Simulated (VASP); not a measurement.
# TiHg (P4/mmm) in VASP: single point with r2SCAN

Aim: the single point of TiHg with r2SCAN.

All numbers are computed with VASP 6.6.1; they aren't measurements. Logs are shortened: lines on timing, memory, paths and dates and some standing lists are left out, and cuts for length are marked.

## 1. The cell of the first run

Symmetry: P4/mmm, No. 123, tetragonal system. The conventional cell has a = 3.159 Å, b = 3.159 Å, c = 4.243 Å, α = 90.00°, β = 90.00°, γ = 90.00°. Within 4.5 Å of Ti (site symmetry 4/mmm) lie 8 Hg at 3.08 Å and 10 Ti at 3.16 to 4.47 Å. Within 4.5 Å of Hg (site symmetry 4/mmm) lie 8 Ti at 3.08 Å and 10 Hg at 3.16 to 4.47 Å.

## 2. Single point, r2SCAN (strain +0.050 along x and y, +0.050 along z)

File POSCAR:

```
TiHg
1.0
    3.1594500000      0.0000000000      0.0000000000
    0.0000000000      3.1594500000      0.0000000000
    0.0000000000      0.0000000000      4.2430500000
Ti Hg
1 1
Direct
    0.5000000000      0.5000000000      0.5000000000
    0.0000000000      0.0000000000      0.0000000000
```

File INCAR.step1:

```
ALGO = Normal
EDIFF = 1E-4
ENCUT = 520
GGA = PE
ISMEAR = 0
LASPH = True
LCHARG = False
LREAL = False
LWAVE = True
NBANDS = 19
NELM = 80
PREC = Accurate
SIGMA = 0.15
```

File INCAR.step2:

```
ALGO = Normal
EDIFF = 1E-6
ENCUT = 520
ISIF = 2
ISMEAR = 0
ISTART = 1
LASPH = True
LCHARG = False
LMIXTAU = True
LREAL = False
LWAVE = False
METAGGA = R2SCAN
NBANDS = 19
NELM = 80
PREC = Accurate
SIGMA = 0.15
```

File KPOINTS:

```
k-points
0
Gamma
  16 16 12
```

Potentials or basis: VASP PAW PBE potentials, release 64 (Ti_sv, Hg).

Run with:

```console
$ cat potpaw_PBE.64/Ti_sv/POTCAR potpaw_PBE.64/Hg/POTCAR > POTCAR
$ cp INCAR.step1 INCAR
$ mpirun -np 1 vasp_std > vasp.out
$ cp INCAR.step2 INCAR
$ mpirun -np 1 vasp_std > vasp.out
```

OUTCAR:

```text
EDIFF = 1E-6
   ENCUT = 520
   ISIF = 2
   ISMEAR = 0
   ISTART = 1
   LASPH = True
   LREAL = False
   METAGGA = R2SCAN
   NELM = 80
   PREC = Accurate

 ion  position               nearest neighbor table
   1  0.500  0.500  0.500-   2 3.08   2 3.08   2 3.08   2 3.08   2 3.08   2 3.08   2 3.08   2 3.08

   2  0.000  0.000  0.000-   1 3.08   1 3.08   1 3.08   1 3.08   1 3.08   1 3.08   1 3.08   1 3.08

  LATTYP: Found a simple tetragonal cell.
 ALAT       =     3.1594500000
 C/A-ratio  =     1.3429710867

  Lattice vectors:

 A1 = (   3.1594500000,   0.0000000000,   0.0000000000)
 A2 = (   0.0000000000,   3.1594500000,   0.0000000000)
 A3 = (   0.0000000000,   0.0000000000,   4.2430500000)

Analysis of symmetry for initial positions (statically):
=====================================================================
 Subroutine PRICEL returns:
 Original cell was already a primitive cell.

 Routine SETGRP: Setting up the symmetry group for a
 simple tetragonal supercell.

 Subroutine GETGRP returns: Found 16 space group operations
 (whereof 16 operations were pure point group operations)
 out of a pool of 16 trial point group operations.

The static configuration has the point symmetry D_4h.

Analysis of symmetry for dynamics (positions and initial velocities):
=====================================================================
 Subroutine PRICEL returns:
 Original cell was already a primitive cell.

 Routine SETGRP: Setting up the symmetry group for a
 simple tetragonal supercell.

 Subroutine GETGRP returns: Found 16 space group operations
 (whereof 16 operations were pure point group operations)
 out of a pool of 16 trial point group operations.

The dynamic configuration has the point symmetry D_4h.

 Subroutine INISYM returns: Found 16 space group operations
 (whereof 16 operations are pure point group operations),
 and found     1 'primitive' translations

----------------------------------------------------------------------------------------

                                     Primitive cell

  volume of cell :      42.3547

  direct lattice vectors                    reciprocal lattice vectors
     3.159450000  0.000000000  0.000000000     0.316510785  0.000000000  0.000000000
     0.000000000  3.159450000  0.000000000     0.000000000  0.316510785  0.000000000
     0.000000000  0.000000000  4.243050000     0.000000000  0.000000000  0.235679523

  length of vectors
     3.159450000  3.159450000  4.243050000     0.316510785  0.316510785  0.235679523

[... 74 lines left out ...]
   ISPIN  =      1    spin polarized calculation?
   LNONCOLLINEAR =      F non collinear calculations
   LSORBIT =      F    spin-orbit coupling
   LASPH  =      T    aspherical Exc in radial PAW
   ENCUT  =  520.0 eV  38.22 Ry    6.18 a.u.   5.87  5.87  7.89*2*pi/ulx,y,z
   NELM   =     80;   NELMIN=  2; NELMDL=  0     # of ELM steps
   EDIFF  = 0.1E-05   stopping-criterion for ELM
   LREAL  =      F    real-space projection
   EDIFFG = 0.1E-04   stopping-criterion for IOM
   NSW    =      0    number of steps for IOM
   IBRION =     -1    ionic relax: 0-MD 1-quasi-New 2-CG
   NFREE  =      0    steps in history (QN), initial steepest desc. (CG)
   ISIF   =      2    stress and relaxation
   ISYM   =      2    0-nonsym 1-usesym 2-fastsym
   POTIM  = 0.5000    time-step for ionic-motion
   TEBEG  =    0.0;   TEEND  =   0.0 temperature during run
   PSTRESS=    0.0 pullay stress
   NELECT =      24.0000    total number of electrons
   NUPDOWN=      -1.0000    fix difference up-down
   EMIN   =  10.00;   EMAX   =-10.00  energy-range for DOS
   EFERMI =   0.00;   METHOD = LEGACY
   ISMEAR =     0;   SIGMA  =   0.15  broadening in eV -4-tet -1-fermi 0-gaus
   EFERMI_NEDOS =   21; number of points for ismear=-14 and -15
   IALGO  =     38    algorithm
   IMIX   =      4    mixing-type and parameters
     AMIX     =   0.40;   BMIX     =  1.00
     AMIX_MAG =   1.60;   BMIX_MAG =  1.00
  volume/ion in A,a.u.               =      21.18       142.91
  Fermi-wavevector in a.u.,A,eV,Ry     =   1.354705  2.560022 24.969776  1.835227
  Thomas-Fermi vector in A             =   2.481855
   LORBIT       =      0    0 simple, 1 ext, 2 COOP (PROOUT), +10 PAW based schemes
   METAGGA = R2SCAN    functional components
   LHFCALC =     F    Hartree Fock is set to
   AEXX    =    0.0000 exact exchange contribution
   IVDW    =     0    specifies the selected vdW correction
   LEPSILON=     F    determine dielectric tensor
   LRPA    =     F    only Hartree local field effects (RPA)
 non-spin polarized calculation
 Gauss-broadening in eV      SIGMA  =   0.15
  energy-cutoff  :      520.00
  volume of cell :       42.35
 maximum number of plane-waves:      1164
 NGX is ok and might be reduce to    24
   NGX = 11   NGY = 11   NGZ = 15

 number of electron      23.9999998 magnetization

 Free energy of the ion-electron system (eV)
  ---------------------------------------------------
  ext. energy  EPLUGINS =         0.00000000
  ---------------------------------------------------
  free energy    TOTEN  =       -62.19151683 eV

  energy without entropy =      -62.15811384  energy(sigma->0) =      -62.17481534

 E-fermi :   5.0386     XC(G=0): -11.9072

 val. band max:        5.0377511456   @ k =   0.3750   0.1250   0.0000
 cond. band min:       5.0403416312   @ k =   0.2500   0.1875   0.1667
 fundamental gap:      0.0025904856
 Fermi energy:         5.0386468704

 k-point     1 :       0.0000    0.0000    0.0000
  band No.  band energies     occupation
      1     -54.7285      2.00000
      2     -30.0977      2.00000
      3     -29.7413      2.00000
      4     -29.7413      2.00000
      5      -3.8246      2.00000
      6      -3.2392      2.00000
[... 505 lines left out ...]
      6      -2.7253      2.00000
[... 11 lines left out ...]
     18      13.1287      0.00000
     19      14.1430      0.00000

 [... further k-points ...]
[... 5 lines left out ...]
  --------------------------------------------------------------------------------------
  -------------------------------------------------------------------------------------
  Total       -3.1588507     -3.1588507     -3.0235250      0.0000000      0.0000000      0.0000000
  in kB     -119.4919266   -119.4919266   -114.3728698      0.0000000      0.0000000      0.0000000
  external PRESSURE =    -117.7855743 kB  Pullay stress =       0.0000000 kB

 VOLUME and BASIS-vectors are now :
 -----------------------------------------------------------------------------
  energy-cutoff  :      520.00
  volume of cell :       42.35
      direct lattice vectors                 reciprocal lattice vectors
     3.159450000  0.000000000  0.000000000     0.316510785  0.000000000  0.000000000
     0.000000000  3.159450000  0.000000000     0.000000000  0.316510785  0.000000000
     0.000000000  0.000000000  4.243050000     0.000000000  0.000000000  0.235679523

 POSITION                                       TOTAL-FORCE (eV/Angst)
 -----------------------------------------------------------------------------------
      1.57973      1.57973      2.12153         0.000000      0.000000      0.000000
      0.00000      0.00000      0.00000         0.000000      0.000000      0.000000
 -----------------------------------------------------------------------------------
    total drift:                                0.000000      0.000000     -0.000000

  FREE ENERGIE OF THE ION-ELECTRON SYSTEM (eV)
  ---------------------------------------------------
  free  energy   TOTEN  =       -62.1915168348 eV

  energy  without entropy=      -62.1581138417  energy(sigma->0) =      -62.17481534
```

OSZICAR.step1:

```text
N       E                     dE             d eps       ncg     rms          rms(c)
DAV:   1     0.235020426712E+03    0.23502E+03   -0.12845E+04 12026   0.141E+03
DAV:   2     0.710171197885E+01   -0.22792E+03   -0.22184E+03 12156   0.392E+02
DAV:   3    -0.869321679285E+01   -0.15795E+02   -0.15583E+02 20108   0.957E+01
DAV:   4    -0.921890907252E+01   -0.52569E+00   -0.52097E+00 14041   0.139E+01
DAV:   5    -0.923165660401E+01   -0.12748E-01   -0.12744E-01 14437   0.203E+00    0.843E+00
DAV:   6    -0.807303844337E+01    0.11586E+01   -0.65623E+00 12835   0.214E+01    0.319E+00
DAV:   7    -0.791393583015E+01    0.15910E+00   -0.12542E+00 13195   0.953E+00    0.310E+00
DAV:   8    -0.788719036553E+01    0.26745E-01   -0.10980E-01 13385   0.271E+00    0.146E+00
DAV:   9    -0.788523327694E+01    0.19571E-02   -0.11627E-02 13763   0.111E+00    0.159E-01
DAV:  10    -0.788532124223E+01   -0.87965E-04   -0.14455E-03 16595   0.310E-01    0.799E-02
DAV:  11    -0.788533319457E+01   -0.11952E-04   -0.34767E-04 10883   0.158E-01
   1 F= -.78853332E+01 E0= -.78665381E+01  d E =-.375902E-01
```

Wall time 12 min (1 thread of Intel Xeon 8259CL, shared host); peak memory 0.37 GiB.

What came out:

| Property | Result |
| --- | --- |
| Free energy | -62.1915 eV |
| Pressure | -11.8 GPa |
| Band gap on the k mesh | zero (bands 12 and 13 overlap by 0.94 eV) |

Stress tensor (GPa, compression positive):
```
-11.95   0.00   0.00
  0.00 -11.95   0.00
  0.00   0.00 -11.44
```

Caveat: the cell differs from its parent crystal (strain +0.050 along x and y, +0.050 along z); the cell stands under tension; the PAW data sets were made with another functional, which shifts forces and pressure a little; spin-orbit coupling is left out, which moves the levels of the heavy elements.
